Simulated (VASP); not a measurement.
# Dielectric function of GaN, part 3 of 3

Wanted: where GaN absorbs light, and how strongly it screens. The cell is of the wurtzite type, one of the forms listed for this formula. The start is a cell from a database of measured crystal structures.

VASP 6.6.1, plane waves and PAW; the level of theory is named at each step.

So far. Step 2 (Ground state): The cell has a gap of 1.97 eV on this mesh and a pressure of +7.3 GPa, which holds the misfit of the given cell and coordinates with this functional, and any error of cutoff, mesh and data sets. Spin-orbit coupling is left out, which can shift or reorder these edges. Forces of up to 0.13 eV/Å remain in these settings. Step 4 (Static response with local fields): The mean electronic (clamped-ion) dielectric constant is 5.75.

The database entry behind the starting cell differs from later determinations by our own check (about 0.3 % short, ideal inner coordinate), so it need not match the best structure at ambient conditions.

### 5. Spectrum at r2SCAN

This step: r2SCAN; plane waves and PAW (Ga_d, N) (VASP 6.6.1).

The spectrum is made again with r2SCAN.

The input, INCAR:

```
SYSTEM = GaN
PREC = Accurate
ENCUT = 520
EDIFF = 1E-07
NELM = 100
ISMEAR = 0
SIGMA = 0.05
LREAL = .FALSE.
ALGO = Normal
METAGGA = R2SCAN
LASPH = .TRUE.
NBANDS = 40
LWAVE = .FALSE.
LCHARG = .FALSE.
KPAR = 4
LOPTICS = .TRUE.
NEDOS = 2000
CSHIFT = 0.15
```

The input, POSCAR:

```
GaN
1.0
    3.1800000000      0.0000000000      0.0000000000
   -1.5900000000      2.7539607840      0.0000000000
    0.0000000000      0.0000000000      5.1660000000
Ga N
2 2
Direct
    0.6666666667      0.3333333333      0.5000000000
    0.3333333333      0.6666666667      0.0000000000
    0.6666666667      0.3333333333      0.8750000000
    0.3333333333      0.6666666667      0.3750000000
```

The input, KPOINTS:

```
Automatic mesh
0
Gamma
11 11 6
0 0 0
```

Potentials, in the order of the species: Ga_d and N (PBE family, release 64).

The run is started by

```console
$ mpirun -np 4 vasp_std
```

Output:

```text
[banner, memory and clock lines left out]
running    4 mpi-ranks, on    1 nodes
 distrk:  each k-point on    1 cores,    4 groups
 distr:  one band on    1 cores,    1 groups

 POSCAR found type information on POSCAR GaN
 POSCAR found :  2 types and       4 ions
|                                                                             |
|               ----> ADVICE to this user running VASP <----                  |
|                                                                             |
|     You enforced a specific xc type in the INCAR file but a different       |
|     [... a line on the potential file left out ...]
|     I HOPE YOU KNOW WHAT YOU ARE DOING!                                     |
|                                                                             |

 LDA part: xc-table for (None), standard interpolation
 POSCAR, INCAR and KPOINTS ok, starting setup
 FFT: planning ... GRIDC
 FFT: planning ... GRID_SOFT
 FFT: planning ... GRID
 WAVECAR not read
 entering main loop
       N       E                     dE             d eps       ncg     rms          rms(c)
DAV:   1     0.301980188600E+03    0.30198E+03   -0.15121E+04  6792   0.173E+03
DAV:   2    -0.686251198754E+01   -0.30884E+03   -0.27373E+03  5136   0.463E+02
DAV:   3    -0.522833454342E+02   -0.45421E+02   -0.44500E+02  5984   0.117E+02
DAV:   4    -0.536553270700E+02   -0.13720E+01   -0.13702E+01  5960   0.222E+01
DAV:   5    -0.536718983658E+02   -0.16571E-01   -0.16571E-01  6168   0.244E+00    0.102E+01
DAV:   6    -0.436008369466E+02    0.10071E+02   -0.29024E+00  7984   0.330E+01    0.303E+00
DAV:   7    -0.438002469553E+02   -0.19941E+00   -0.14746E+00  5496   0.648E+00    0.270E+00
DAV:   8    -0.438157669265E+02   -0.15520E-01   -0.41429E-02  7520   0.284E+00    0.875E-01
DAV:   9    -0.438163865644E+02   -0.61964E-03   -0.20663E-02  6344   0.138E+00    0.169E-01
DAV:  10    -0.438165163971E+02   -0.12983E-03   -0.21702E-03  6232   0.237E-01    0.994E-02
DAV:  11    -0.438166523745E+02   -0.13598E-03   -0.34837E-04  7096   0.236E-01    0.442E-02
DAV:  12    -0.438166247744E+02    0.27600E-04   -0.74461E-05  6360   0.100E-01    0.200E-02
DAV:  13    -0.438166121150E+02    0.12659E-04   -0.11873E-05  6440   0.197E-02    0.276E-03
DAV:  14    -0.438166130127E+02   -0.89776E-06   -0.11023E-06  5864   0.615E-03    0.823E-04
DAV:  15    -0.438166131900E+02   -0.17724E-06   -0.66313E-08  3760   0.352E-03    0.212E-04
DAV:  16    -0.438166133234E+02   -0.13344E-06   -0.18410E-08  3112   0.140E-03    0.113E-04
DAV:  17    -0.438166132699E+02    0.53549E-07   -0.47212E-09  2920   0.506E-04
   1 F= -.43816613E+02 E0= -.43816613E+02  d E =-.187437E-10
 optical routines
 imaginary and real dielectric function
 direction            1
 direction            2
 direction            3
```

Run time: 7.5 min. Hardware: 4 MPI ranks of AMD EPYC 7R43, shared host; peak memory 1.2 GiB.

Parts of OUTCAR (step 5):

```text
   NELECT =      36.0000    total number of electrons

 E-fermi :   5.3618

 k-point     1 :       0.0000    0.0000    0.0000
  band No.  band energies     occupation
    ...
     14       4.0739      2.00000
     15       4.0739      2.00000
     16       5.1089      2.00000
     17       5.1666      2.00000
     18       5.1666      2.00000
     19       7.5425      0.00000
     20      10.0038      0.00000
     21      15.1647      0.00000
     22      15.7619      0.00000
     23      15.7619      0.00000
    ...

  Total        0.4312451      0.4312451      0.9874775      0.0000000      0.0000000     -0.0000000
  in kB       15.2719839     15.2719839     34.9702318      0.0000000      0.0000000     -0.0000000
  external PRESSURE =      21.8380665 kB  Pullay stress =       0.0000000 kB

 POSITION                                       TOTAL-FORCE (eV/Angst)
 -----------------------------------------------------------------------------------
      1.59000      0.91799      2.58300        -0.000000     -0.000000     -0.137033
     -0.00000      1.83597      0.00000         0.000000      0.000000     -0.137033
      1.59000      0.91799      4.52025        -0.000000     -0.000000      0.137033
     -0.00000      1.83597      1.93725        -0.000000     -0.000000      0.137033
 -----------------------------------------------------------------------------------
    total drift:                                0.000002      0.000004      0.049954

  FREE ENERGIE OF THE ION-ELECTRON SYSTEM (eV)
  ---------------------------------------------------
  free  energy   TOTEN  =       -43.8166132699 eV

  energy  without entropy=      -43.8166132699  energy(sigma->0) =      -43.81661327

[... 10 parts as in an earlier step ...]

[... 7 further parts left out ...]
```

The PAW data sets were made with PBE, which is usual practice but a small mismatch for other functionals.

This step gave:

| Item | Value |
| --- | --- |
| free energy (TOTEN) | -43.82 eV |
| Fermi energy | 5.362 eV |
| pressure | 2.184 GPa |
| gap on the k-mesh | 2.376 eV |
| least direct gap on the k-mesh | 2.376 eV |

The imaginary dielectric function has structure finer than the step of the table below, so its rows give means over 0.5 eV, whole bins alone (the curve runs from 0 to 25.0 eV). Peaks (eV: height): xx 6.99: 7.47, 8.00: 6.90, 9.44: 6.80, 12.13: 6.21; zz 3.17: 1.91, 4.57: 2.38, 6.51: 8.63, 7.26: 7.86, 8.24: 8.62, 11.50: 7.99.

Absorption under the direct gap is the tail of the CSHIFT broadening, and fine structure depends on the mesh. Table of imaginary dielectric function by photon energy; means over each step:

| photon energy (eV) | xx | zz |
| --- | --- | --- |
| 0.5 | 0.0149 | 0.0157 |
| 1.0 | 0.0332 | 0.0348 |
| 1.5 | 0.0635 | 0.0654 |
| 2.0 | 0.189 | 0.172 |
| 2.5 | 0.482 | 0.536 |
| 3.0 | 0.966 | 1.10 |
| 3.5 | 1.15 | 0.981 |
| 4.0 | 1.17 | 1.43 |
| 4.5 | 1.64 | 1.92 |
| 5.0 | 1.52 | 1.66 |
| 5.5 | 2.55 | 2.63 |
| 6.0 | 3.78 | 3.87 |
| 6.5 | 5.12 | 7.26 |
| 7.0 | 6.72 | 6.90 |
| 7.5 | 5.59 | 6.04 |
| 8.0 | 6.61 | 7.26 |
| 8.5 | 6.57 | 6.14 |
| 9.0 | 5.71 | 3.81 |
| 9.5 | 6.51 | 4.36 |
| 10.0 | 5.26 | 4.45 |
| 10.5 | 4.98 | 4.90 |
| 11.0 | 4.68 | 5.05 |
| 11.5 | 5.67 | 7.56 |
| 12.0 | 6.05 | 6.87 |
| 12.5 | 5.35 | 5.60 |
| 13.0 | 3.77 | 3.52 |
| 13.5 | 2.73 | 2.21 |
| 14.0 | 2.24 | 1.88 |
| 14.5 | 1.81 | 1.76 |
| 15.0 | 1.86 | 1.69 |
| 15.5 | 1.33 | 1.53 |
| 16.0 | 1.11 | 1.33 |
| 16.5 | 1.08 | 1.21 |
| 17.0 | 0.831 | 0.947 |
| 17.5 | 0.773 | 0.663 |
| 18.0 | 0.875 | 0.732 |
| 18.5 | 0.757 | 0.630 |
| 19.0 | 0.675 | 0.600 |
| 19.5 | 0.649 | 0.615 |
| 20.0 | 0.605 | 0.603 |
| 20.5 | 0.528 | 0.538 |
| 21.0 | 0.473 | 0.530 |
| 21.5 | 0.511 | 0.534 |
| 22.0 | 0.485 | 0.559 |
| 22.5 | 0.478 | 0.515 |
| 23.0 | 0.398 | 0.412 |
| 23.5 | 0.433 | 0.414 |
| 24.0 | 0.462 | 0.461 |
| 24.5 | 0.487 | 0.484 |

Table of real dielectric function by photon energy:

| photon energy (eV) | xx | zz |
| --- | --- | --- |
| 0 | 5.22 | 5.33 |
| 1 | 5.32 | 5.43 |
| 2 | 5.77 | 5.89 |
| 3 | 6.47 | 6.78 |
| 4 | 5.90 | 6.37 |
| 5 | 6.25 | 6.09 |
| 6 | 7.44 | 8.05 |
| 7 | 5.45 | 5.23 |
| 8 | 4.14 | 4.06 |
| 9 | 2.20 | 0.971 |
| 10 | 0.825 | 2.27 |
| 11 | 1.10 | 2.78 |
| 12 | -0.197 | -0.615 |
| 13 | -2.56 | -3.30 |
| 14 | -1.93 | -1.63 |
| 15 | -1.43 | -1.14 |
| 16 | -1.00 | -1.15 |
| 17 | -0.748 | -0.924 |
| 18 | -0.407 | -0.394 |
| 19 | -0.215 | -0.146 |
| 20 | -0.105 | -0.0253 |
| 21 | 0.0538 | 0.0650 |
| 22 | 0.132 | 0.132 |
| 23 | 0.230 | 0.210 |
| 24 | 0.326 | 0.339 |

### 6. Summary of results

```yaml
pbe_independent_particles: eps xx at zero frequency 5.79, centre of weight of eps2 xx, over the range kept, at 9.84 eV, mesh 11×11×6
r2scan_independent_particles: eps xx at zero frequency 5.22, centre of weight of eps2 xx, over the range kept, at 10.48 eV, mesh 11×11×6
pbe_with_local_fields: eps 5.70, 5.70, 5.84
```

What this shows: Local fields, and the bands above those summed, take the mean static value from 5.83 to 5.75. Excitons and quasiparticle shifts are absent, so the onset can't be set against measurement and its shape can differ. Spin-orbit coupling is left out; with Ga in the cell it can split or shift band edges, by an amount that depends on which atoms form them and isn't tested here. The given cell is kept, although it stands at +7.3 GPa at PBE and ENCUT = 520 eV, which holds the mismatch of the given cell with this functional and any basis-set error.

[Lines on the potential files, build, host, timing and source positions are cut from VASP's logs without a mark.]

[Logs are printed without paths, hosts, clocks, repeated set-up lines and the standing remarks that a program may print on its own settings, such as how far it seeks lower states.]

[Hosts, paths, dates, database ids (printed as entryN), source tags and the programs' standing remarks are cut or masked in the printed files.]
